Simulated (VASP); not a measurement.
# ZrPbO3 (P4/mmm) in VASP: further runs, part 3 of 3

VASP 6.6.1.

### Step 6. Single point, r2SCAN (strain +0.030 along x and y, -0.015 along z)

Contents of POSCAR:

```
ZrPbO3
1.0
    4.2843367879      0.0000000000      0.0000000000
    0.0000000000      4.2843367879      0.0000000000
    0.0000000000      0.0000000000      4.0971570253
Zr Pb O
1 1 3
Direct
    0.0000000000      0.0000000000      0.0000000000
    0.5000000000      0.5000000000      0.5000000000
    0.5000000000      0.0000000000      0.0000000000
    0.0000000000      0.0000000000      0.5000000000
    0.0000000000      0.5000000000      0.0000000000
```

Contents of INCAR.step1:

```
PREC = Accurate
ENCUT = 520
ISMEAR = 0
SIGMA = 0.05
LREAL = F
LASPH = T
NELM = 100
NBANDS = 30
GGA = PE
ALGO = Normal
EDIFF = 1E-4
LWAVE = T
LCHARG = F
```

Contents of INCAR.step2:

```
PREC = Accurate
ENCUT = 520
EDIFF = 1E-7
ISMEAR = 0
SIGMA = 0.05
LREAL = F
LASPH = T
NELM = 100
ALGO = Normal
ISIF = 2
LWAVE = F
LCHARG = F
METAGGA = R2SCAN
LMIXTAU = T
NBANDS = 30
ISTART = 1
```

Contents of KPOINTS:

```
regular mesh
0
Gamma
  6 6 6
```

Potentials or basis: VASP PAW PBE potentials, release 64 (Zr_sv, Pb_d, O).

Run with:

```
cat potpaw_PBE.64/Zr_sv/POTCAR potpaw_PBE.64/Pb_d/POTCAR potpaw_PBE.64/O/POTCAR > POTCAR
cp INCAR.step1 INCAR
mpirun -np 1 vasp_std > vasp.out
cp INCAR.step2 INCAR
mpirun -np 1 vasp_std > vasp.out
```

OUTCAR:

```text
PREC = Accurate
   ENCUT = 520
   EDIFF = 1E-7
   ISMEAR = 0
   LREAL = F
   LASPH = T
   NELM = 100
   ISIF = 2
   METAGGA = R2SCAN
   ISTART = 1

 ion  position               nearest neighbor table
   1  0.000  0.000  0.000-   4 2.05   4 2.05   5 2.14   3 2.14   5 2.14   3 2.14   2 3.66   2 3.66
                             2 3.66   2 3.66   2 3.66   2 3.66   2 3.66   2 3.66
   2  0.500  0.500  0.500-   3 2.96   5 2.96   3 2.96   5 2.96   3 2.96   3 2.96   5 2.96   5 2.96
                             4 3.03   4 3.03   4 3.03   4 3.03   1 3.66   1 3.66   1 3.66   1 3.66
   3  0.500  0.000  0.000-   1 2.14   1 2.14   2 2.96   2 2.96   2 2.96   2 2.96
   4  0.000  0.000  0.500-   1 2.05   1 2.05   2 3.03   2 3.03   2 3.03   2 3.03
   5  0.000  0.500  0.000-   1 2.14   1 2.14   2 2.96   2 2.96   2 2.96   2 2.96

  LATTYP: Found a simple tetragonal cell.
 ALAT       =     4.2843367879
 C/A-ratio  =     0.9563106796

  Lattice vectors:

 A1 = (   4.2843367879,   0.0000000000,   0.0000000000)
 A2 = (   0.0000000000,   4.2843367879,   0.0000000000)
 A3 = (   0.0000000000,   0.0000000000,   4.0971570253)

Analysis of symmetry for initial positions (statically):
=====================================================================
 Subroutine PRICEL returns:
 Original cell was already a primitive cell.

 Routine SETGRP: Setting up the symmetry group for a
 simple tetragonal supercell.

 Subroutine GETGRP returns: Found 16 space group operations
 (whereof 16 operations were pure point group operations)
 out of a pool of 16 trial point group operations.

The static configuration has the point symmetry D_4h.

Analysis of symmetry for dynamics (positions and initial velocities):
=====================================================================
 Subroutine PRICEL returns:
 Original cell was already a primitive cell.

 Routine SETGRP: Setting up the symmetry group for a
 simple tetragonal supercell.

 Subroutine GETGRP returns: Found 16 space group operations
 (whereof 16 operations were pure point group operations)
 out of a pool of 16 trial point group operations.

The dynamic configuration has the point symmetry D_4h.

 Subroutine INISYM returns: Found 16 space group operations
 (whereof 16 operations are pure point group operations),
 and found     1 'primitive' translations

----------------------------------------------------------------------------------------

                                     Primitive cell

  volume of cell :      75.2055

  direct lattice vectors                    reciprocal lattice vectors
     4.284336788  0.000000000  0.000000000     0.233408355  0.000000000  0.000000000
     0.000000000  4.284336788  0.000000000     0.000000000  0.233408355  0.000000000
     0.000000000  0.000000000  4.097157025     0.000000000  0.000000000  0.244071680

  length of vectors
     4.284336788  4.284336788  4.097157025     0.233408355  0.233408355  0.244071680

  position of ions in fractional coordinates (direct lattice)
     0.000000000  0.000000000  0.000000000
     0.500000000  0.500000000  0.500000000
[... 34 lines left out ...]
 ===========================================

 Found     40 irreducible k-points:

 Following reciprocal coordinates:
            Coordinates               Weight
  0.000000  0.000000  0.000000      1.000000
  0.166667  0.000000  0.000000      4.000000
  0.333333  0.000000  0.000000      4.000000
  0.500000  0.000000  0.000000      2.000000
  0.166667  0.166667  0.000000      4.000000
  0.333333  0.166667  0.000000      8.000000
[... 16 lines left out ...]
  0.333333  0.000000  0.333333      8.000000
  0.500000  0.000000  0.333333      4.000000
 [... further k-points ...]
   k-points           NKPTS =     40   k-points in BZ     NKDIM =     40   number of bands    NBANDS=     30
   number of dos      NEDOS =    301   number of ions     NIONS =      5
   total plane-waves  NPLWV =  30720
   dimension x,y,z NGX =    32 NGY =   32 NGZ =   30
   dimension x,y,z NGXF=    64 NGYF=   64 NGZF=   60
   ions per type =               1   1   3
   NGX,Y,Z   is equivalent  to a cutoff of  12.42, 12.42, 12.17 a.u.
   NGXF,Y,Z  is equivalent  to a cutoff of  24.83, 24.83, 24.35 a.u.
 SYSTEM =  unknown system
   PREC   = accura    normal or accurate (medium, high low for compatibility)
   ISTART =      1    job   : 0-new  1-cont  2-samecut
   ICHARG =      0    charge: 1-file 2-atom 10-const
   ISPIN  =      1    spin polarized calculation?
   LNONCOLLINEAR =      F non collinear calculations
   LSORBIT =      F    spin-orbit coupling
   LASPH  =      T    aspherical Exc in radial PAW
   ENCUT  =  520.0 eV  38.22 Ry    6.18 a.u.   7.97  7.97  7.62*2*pi/ulx,y,z
   NELM   =    100;   NELMIN=  2; NELMDL=  0     # of ELM steps
   EDIFF  = 0.1E-06   stopping-criterion for ELM
   LREAL  =      F    real-space projection
   EDIFFG = 0.1E-05   stopping-criterion for IOM
   NSW    =      0    number of steps for IOM
   IBRION =     -1    ionic relax: 0-MD 1-quasi-New 2-CG
   NFREE  =      0    steps in history (QN), initial steepest desc. (CG)
   ISIF   =      2    stress and relaxation
   ISYM   =      2    0-nonsym 1-usesym 2-fastsym
   POTIM  = 0.5000    time-step for ionic-motion
   TEBEG  =    0.0;   TEEND  =   0.0 temperature during run
   PSTRESS=    0.0 pullay stress
   NELECT =      44.0000    total number of electrons
   NUPDOWN=      -1.0000    fix difference up-down
   EMIN   =  10.00;   EMAX   =-10.00  energy-range for DOS
   EFERMI =   0.00;   METHOD = LEGACY
   ISMEAR =     0;   SIGMA  =   0.05  broadening in eV -4-tet -1-fermi 0-gaus
   EFERMI_NEDOS =   21; number of points for ismear=-14 and -15
   IALGO  =     38    algorithm
   IMIX   =      4    mixing-type and parameters
     AMIX     =   0.40;   BMIX     =  1.00
     AMIX_MAG =   1.60;   BMIX_MAG =  1.00
  volume/ion in A,a.u.               =      15.04       101.50
  Fermi-wavevector in a.u.,A,eV,Ry     =   1.369228  2.587466 25.508004  1.874785
  Thomas-Fermi vector in A             =   2.495122
   LORBIT       =      0    0 simple, 1 ext, 2 COOP (PROOUT), +10 PAW based schemes
   METAGGA = R2SCAN    functional components
   LHFCALC =     F    Hartree Fock is set to
   AEXX    =    0.0000 exact exchange contribution
   IVDW    =     0    specifies the selected vdW correction
   LEPSILON=     F    determine dielectric tensor
   LRPA    =     F    only Hartree local field effects (RPA)
 non-spin polarized calculation
 Gauss-broadening in eV      SIGMA  =   0.05
  energy-cutoff  :      520.00
  volume of cell :       75.21
 maximum number of plane-waves:      2058
 NGX is ok and might be reduce to    32
   NGX = 15   NGY = 15   NGZ = 15

 number of electron      43.9999989 magnetization

 Free energy of the ion-electron system (eV)
  ---------------------------------------------------
  ext. energy  EPLUGINS =         0.00000000
  ---------------------------------------------------
  free energy    TOTEN  =      -110.23477003 eV

  energy without entropy =     -110.23477003  energy(sigma->0) =     -110.23477003

 E-fermi :   5.0318     XC(G=0): -11.3360

 val. band max:        4.7593201661   @ k =   0.5000   0.0000   0.5000
 cond. band min:       7.2410300117   @ k =   0.0000   0.0000   0.5000
 fundamental gap:      2.4817098456
 Fermi energy:         5.0318156487

 k-point     1 :       0.0000    0.0000    0.0000
  band No.  band energies     occupation
      1     -43.9944      2.00000
      2     -21.4369      2.00000
      3     -21.3762      2.00000
      4     -21.3762      2.00000
      5     -12.9205      2.00000
      6     -12.5265      2.00000
[... 781 lines left out ...]
     29      13.0526      0.00000
     30      16.6922      0.00000

 [... further k-points ...]

------------------------ aborting loop because EDIFF is reached ----------------------------------------

  FORCE on cell =-STRESS in cart. coord.  units (eV):
  Direction    XX          YY          ZZ          XY          YZ          ZX
  --------------------------------------------------------------------------------------
  -------------------------------------------------------------------------------------
  Total       -4.3363718     -4.3363718      0.0367402      0.0000000      0.0000000      0.0000000
  in kB      -92.3819820    -92.3819820      0.7827130      0.0000000      0.0000000      0.0000000
  external PRESSURE =     -61.3270837 kB  Pullay stress =       0.0000000 kB

 VOLUME and BASIS-vectors are now :
 -----------------------------------------------------------------------------
  energy-cutoff  :      520.00
  volume of cell :       75.21
      direct lattice vectors                 reciprocal lattice vectors
     4.284336788  0.000000000  0.000000000     0.233408355  0.000000000  0.000000000
     0.000000000  4.284336788  0.000000000     0.000000000  0.233408355  0.000000000
     0.000000000  0.000000000  4.097157025     0.000000000  0.000000000  0.244071680

 POSITION                                       TOTAL-FORCE (eV/Angst)
 -----------------------------------------------------------------------------------
      0.00000      0.00000      0.00000         0.000000      0.000000      0.000000
      2.14217      2.14217      2.04858         0.000000      0.000000      0.000000
      2.14217      0.00000      0.00000         0.000000      0.000000      0.000000
      0.00000      0.00000      2.04858         0.000000      0.000000      0.000000
      0.00000      2.14217      0.00000         0.000000      0.000000      0.000000
 -----------------------------------------------------------------------------------
    total drift:                                0.000000      0.000000     -0.000000

  FREE ENERGIE OF THE ION-ELECTRON SYSTEM (eV)
  ---------------------------------------------------
  free  energy   TOTEN  =      -110.2347700287 eV

  energy  without entropy=     -110.2347700287  energy(sigma->0) =     -110.23477003
```

Run time: 4.5 min. Hardware: 1 thread of AMD EPYC 7R13 (Zen 3), shared host; peak memory 0.21 GiB.

What came out:

| Property | Result |
| --- | --- |
| Free energy | -110.2348 eV |
| Pressure | -6.1 GPa |
| Band gap on the k mesh | 2.48 eV (least direct gap 2.56 eV) |

Levels at points of the mesh, in eV from the valence-band top:
```csv
k point,band 18,band 19,band 20,band 21,band 22,band 23,band 24,band 25,band 26,band 27
"(0.00, 0.00, 0.00)",-1.05,-0.91,-0.58,-0.58,-0.46,3.98,4.09,4.09,6.47,6.47
"(0.50, 0.00, 0.00)",-1.43,-1.26,-0.60,-0.48,-0.23,2.75,4.13,5.17,5.36,6.67
"(0.50, 0.50, 0.00)",-1.79,-1.79,-1.40,-0.82,-0.09,4.47,4.47,4.87,5.93,5.93
"(0.00, 0.00, 0.50)",-1.62,-1.20,-0.60,-0.60,-0.07,2.48,4.05,5.27,5.27,6.88
"(0.50, 0.00, 0.50)",-2.23,-1.90,-1.88,-1.04,0.00,4.49,4.55,4.82,5.89,6.43
"(0.50, 0.50, 0.50)",-3.67,-3.49,-0.12,-0.05,-0.05,5.75,5.85,5.85,7.07,7.48
```

Caveat: the cell differs from its parent crystal (strain +0.030 along x and y, -0.015 along z); the stress differs along the axes, from -9 to 0 GPa; the PAW data sets were made with another functional, which shifts forces and pressure a little; spin-orbit coupling is left out, which moves the levels of the heavy elements. A k mesh can miss the band edges.

### Step 7. Overview

| cell | gap on the mesh (eV) | pressure (GPa) |
| --- | --- | --- |
| a = 4.222, b = 4.222, c = 4.097 Å, 5 atoms | 2.65 | -2.0 |
| a = 4.160, b = 4.160, c = 4.284 Å, 5 atoms | 2.64 | -4.3 |
| a = 4.284, b = 4.284, c = 4.035 Å, 5 atoms | 2.45 | -3.4 |
| a = 4.222, b = 4.222, c = 4.160 Å, 5 atoms | 2.67 | -4.5 |
| a = 4.284, b = 4.284, c = 4.097 Å, 5 atoms | 2.48 | -6.1 |

Alike in all rows: task single point; level r2SCAN; potentials or basis VASP PAW PBE potentials, release 64 (Zr_sv, Pb_d, O); no spin polarisation; k mesh 6 × 6 × 6; cutoff (eV) 520; smearing gaussian 0.05 eV.

Caveats: the PAW data sets were made with another functional, which shifts forces and pressure a little; spin-orbit coupling is left out, which moves the levels of the heavy elements; the stress differs along the axes, from -4 to 3 GPa (at least some runs); the stress differs along the axes, from -8 to -2 GPa (at least some runs); the stress differs along the axes, from -8 to 6 GPa (at least some runs); the cell stands under tension (at least some runs); the stress differs along the axes, from -9 to 0 GPa (at least some runs).

Absolute energies hang on the potentials; compare differences alone.
